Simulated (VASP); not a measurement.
## GaPO4: NMR shieldings

Wanted: the shieldings and field gradients at the nuclei of GaPO4. The cell has space group I-4, a computed entry that need not be the common form of this compound. The start is a computed cell from the Materials Project.

Main program and level: VASP 6.6.1; LDA; plane waves and PAW (Ga_d, P, O), in the first sound run; inputs show where later runs differ.

## Step 1: The starting structure

The structure is tetragonal, space group I-4 (No. 82). The conventional cell has a = 4.899 Å, b = 4.899 Å, c = 7.415 Å, α = 90.00°, β = 90.00°, γ = 90.00°. Nearest to Ga lie 4 O at 1.83 Å. P has 4 O at 1.53 Å nearest. Nearest to O lie 1 P at 1.53 Å and 1 Ga at 1.83 Å. Farther neighbours and most contacts between anions are not listed.

## Step 2: Ground state

A ground-state run shows first whether the cell has a gap, which the next steps need; its size sets how fine their mesh has to be.

Input file INCAR:

```
SYSTEM = GaPO4
PREC = Accurate
ENCUT = 520
EDIFF = 1E-07
NELM = 100
ISMEAR = 0
SIGMA = 0.01
LREAL = .FALSE.
ALGO = Normal
GGA = CA
NBANDS = 27
LORBIT = 11
LWAVE = .FALSE.
LCHARG = .FALSE.
KPAR = 4
```

Input file POSCAR:

```
GaPO4
1.0
   -2.4493689089      2.4493689089      3.7074801552
    2.4493689089     -2.4493689089      3.7074801552
    2.4493689089      2.4493689089     -3.7074801552
Ga P O
1 1 4
Direct
    0.0000000000      0.0000000000      0.0000000000
    0.2500000000      0.7500000000      0.5000000000
    0.9975620500      0.4148853700      0.1425289900
    0.2723563800      0.8550330600      0.8574710100
    0.1449669400      0.0024379500      0.4173233200
    0.5851146300      0.7276436200      0.5826766800
```

Input file KPOINTS:

```
Automatic mesh
0
Gamma
6 6 6
0 0 0
```

The projector-augmented-wave data sets are Ga_d, P and O (PBE family, release 64).

Started as:

```
mpirun -np 4 vasp_std
```

The log of the run:

```text
[banner, memory and clock lines left out]
running    4 mpi-ranks, on    1 nodes
 distrk:  each k-point on    1 cores,    4 groups
 distr:  one band on    1 cores,    1 groups

 POSCAR found type information on POSCAR GaP O
 POSCAR found :  3 types and       6 ions
|                                                                             |
|               ----> ADVICE to this user running VASP <----                  |
|                                                                             |
|     You enforced a specific xc type in the INCAR file but a different       |
|     [... a line on the potential file left out ...]
|     I HOPE YOU KNOW WHAT YOU ARE DOING!                                     |
|                                                                             |

 LDA part: xc-table for (Slater(with rela. corr.)+CA(PZ))
 , standard interpolation
 POSCAR, INCAR and KPOINTS ok, starting setup
 FFT: planning ... GRIDC
 FFT: planning ... GRID_SOFT
 FFT: planning ... GRID
 WAVECAR not read
 entering main loop
       N       E                     dE             d eps       ncg     rms          rms(c)
DAV:   1     0.456703866970E+03    0.45670E+03   -0.21393E+04  2077   0.197E+03
DAV:   2     0.398792817920E+01   -0.45272E+03   -0.43513E+03  2430   0.523E+02
DAV:   3    -0.489999055543E+02   -0.52988E+02   -0.52652E+02  2261   0.164E+02
DAV:   4    -0.509045627412E+02   -0.19047E+01   -0.18991E+01  2767   0.340E+01
DAV:   5    -0.509450139925E+02   -0.40451E-01   -0.40370E-01  2520   0.412E+00    0.220E+01
DAV:   6    -0.453967359625E+02    0.55483E+01   -0.20634E+01  2721   0.638E+01    0.106E+01
DAV:   7    -0.454348607754E+02   -0.38125E-01   -0.19800E+00  2213   0.887E+00    0.395E+00
DAV:   8    -0.453786765023E+02    0.56184E-01   -0.18200E-01  3101   0.377E+00    0.104E+00
DAV:   9    -0.453703090338E+02    0.83675E-02   -0.34025E-02  3280   0.261E+00    0.190E-01
DAV:  10    -0.453705051361E+02   -0.19610E-03   -0.38104E-03  2899   0.710E-01    0.922E-02
DAV:  11    -0.453705828907E+02   -0.77755E-04   -0.25978E-04  2448   0.196E-01    0.627E-02
DAV:  12    -0.453705933888E+02   -0.10498E-04   -0.25938E-05  2772   0.582E-02    0.162E-02
DAV:  13    -0.453705939840E+02   -0.59523E-06   -0.18596E-05  2989   0.429E-02    0.458E-03
DAV:  14    -0.453705940783E+02   -0.94272E-07   -0.22312E-06  2807   0.116E-02    0.212E-03
DAV:  15    -0.453705940861E+02   -0.77835E-08   -0.12055E-07  1634   0.470E-03
   1 F= -.45370594E+02 E0= -.45370594E+02  d E =-.799584E-74
```

Run time: 26 s. Hardware: 4 MPI ranks of Intel Xeon Platinum 8259CL at 2.50GHz (Skylake/Cascade Lake), shared host; peak memory 0.94 GiB; 97 s of CPU time.

Lines that name or quote the potential files are left out of all logs, and their timing lines are given in words.

From OUTCAR (step 2):

```text
ion  position               nearest neighbor table
   1  0.000  0.000  0.000-   3 1.83   4 1.83   5 1.83   6 1.83
   2  0.250  0.750  0.500-   3 1.53   4 1.53   5 1.53   6 1.53
   3  0.998  0.415  0.143-   2 1.53   1 1.83
   4  0.272  0.855  0.857-   2 1.53   1 1.83
   5  0.145  0.002  0.417-   2 1.53   1 1.83
   6  0.585  0.728  0.583-   2 1.53   1 1.83

  LATTYP: Found a body centered tetragonal cell.
 ALAT       =     4.8987378178
 C/A-ratio  =     1.5136471038

 Subroutine GETGRP returns: Found  4 space group operations
 (whereof  4 operations were pure point group operations)

The static configuration has the point symmetry S_4 .

 Found     36 irreducible k-points:

   k-points           NKPTS =     36   k-points in BZ     NKDIM =     36   number of bands    NBANDS=     27

   dimension x,y,z NGX =    40 NGY =   40 NGZ =   40
   dimension x,y,z NGXF=    80 NGYF=   80 NGZF=   80

   ENCUT  =  520.0 eV  38.22 Ry    6.18 a.u.   9.43  9.43  9.43*2*pi/ulx,y,z

   NELECT =      42.0000    total number of electrons

 k-points in reciprocal lattice and weights: Automatic mesh
   0.00000000  0.00000000  0.00000000       0.005
   0.16666667  0.00000000 -0.00000000       0.037
   0.33333333  0.00000000 -0.00000000       0.037
   0.50000000  0.00000000 -0.00000000       0.019
   0.16666667  0.16666667 -0.00000000       0.037
   0.33333333  0.16666667 -0.00000000       0.037
  -0.16666667 -0.33333333  0.00000000       0.037
   0.50000000  0.16666667 -0.00000000       0.037
  -0.16666667  0.50000000 -0.00000000       0.037
[...]
-0.33333333 -0.33333333  0.33333333       0.009
   0.50000000  0.50000000  0.50000000       0.005

 average (electrostatic) potential at core
       1 -68.1609       2 -88.8502       3 -73.9919       4 -73.9919       5 -73.9919
       6 -73.9919

 E-fermi :  -0.7351

 k-point     1 :       0.0000    0.0000    0.0000
  band No.  band energies     occupation
    ...
     17      -2.1430      2.00000
     18      -2.1430      2.00000
     19      -2.0603      2.00000
     20      -1.1372      2.00000
     21      -1.1372      2.00000
     22       3.8546      0.00000
     23       7.4823      0.00000
     24       9.1163      0.00000
     25       9.9771      0.00000
     26       9.9840      0.00000
    ...

 k-point     2 :       0.1667    0.0000   -0.0000
  band No.  band energies     occupation
    ...
     17      -2.2292      2.00000
     18      -2.1322      2.00000
     19      -1.8986      2.00000
     20      -1.1537      2.00000
     21      -1.0666      2.00000
     22       4.2616      0.00000
     23       7.6448      0.00000
     24       8.6156      0.00000
     25       9.4483      0.00000
     26       9.8124      0.00000
    ...

 k-point     3 :       0.3333    0.0000   -0.0000
  band No.  band energies     occupation
    ...
     17      -2.4133      2.00000
     18      -2.2483      2.00000
     19      -1.6256      2.00000
     20      -1.1924      2.00000
     21      -0.9290      2.00000
     22       5.0919      0.00000
     23       7.7415      0.00000
     24       8.3502      0.00000
     25       8.9162      0.00000
     26       9.5539      0.00000
    ...

  Total       -0.6116293     -0.6116293     -0.6158567      0.0000000      0.0000000      0.0000000
  in kB      -11.0141659    -11.0141659    -11.0902926      0.0000004      0.0000000      0.0000000
  external PRESSURE =     -11.0395415 kB  Pullay stress =       0.0000000 kB

  energy-cutoff  :      520.00
  volume of cell :       88.97
      direct lattice vectors                 reciprocal lattice vectors
    -2.449368909  2.449368909  3.707480155     0.000000000  0.204134215  0.134862489
     2.449368909 -2.449368909  3.707480155     0.204134215  0.000000000  0.134862489
     2.449368909  2.449368909 -3.707480155     0.204134215  0.204134215  0.000000000

 POSITION                                       TOTAL-FORCE (eV/Angst)
 -----------------------------------------------------------------------------------
      0.00000      0.00000      0.00000         0.000000      0.000000     -0.000000
      2.44937      0.00000      1.85374         0.000000     -0.000000     -0.000000
     -1.07808      1.77630      4.70820        -0.408088      0.022001     -0.299922
      3.52745      0.67307      1.00072         0.408088     -0.022001     -0.299922
      0.67307      1.37128     -1.00072        -0.022001     -0.408088      0.299922
      1.77630      1.07808      2.70676         0.022001      0.408088      0.299922
 -----------------------------------------------------------------------------------
    total drift:                                0.000004      0.000004      0.000005

  FREE ENERGIE OF THE ION-ELECTRON SYSTEM (eV)
  ---------------------------------------------------
  free  energy   TOTEN  =       -45.3705940861 eV

  energy  without entropy=      -45.3705940861  energy(sigma->0) =      -45.37059409

 total charge
# of ion       s       p       d       tot
------------------------------------------
    1        0.695   0.845  10.295  11.835
    2        0.906   1.534   0.000   2.440
    3        1.546   3.608   0.000   5.154
    4        1.546   3.608   0.000   5.154
    5        1.546   3.608   0.000   5.154
    6        1.546   3.608   0.000   5.154
--------------------------------------------------
tot          7.784  16.812  10.295  34.891

[... 3 further parts left out ...]
```

The gap is read on the k-mesh alone, so it is an upper bound where the band edges lie off the mesh. The PAW data sets were made with PBE, though LDA sets exist; this is a small mismatch.

This step gave:

```
free energy (TOTEN)            : -45.37 eV
Fermi energy                   : -0.7351 eV
pressure                       : -1.104 GPa
gap on the k-mesh              : 4.717 eV
least direct gap on the k-mesh : 4.992 eV
```

The cell has a gap of 4.72 eV on this mesh. Spin-orbit coupling is left out, which can shift or reorder these edges. Forces of up to 0.51 eV/Å remain in these settings, with PBE data sets under LDA.

(Part 1 of 3 ends here.)

[Lines on the potential files, build, host, timing and source positions are cut from VASP's logs without a mark.]

[Logs are printed without paths, hosts, clocks, repeated set-up lines and the standing remarks that a program may print on its own settings, such as how far it seeks lower states.]

[Hosts, paths, dates, database ids (printed as entryN), source tags and the programs' standing remarks are cut or masked in the printed files.]
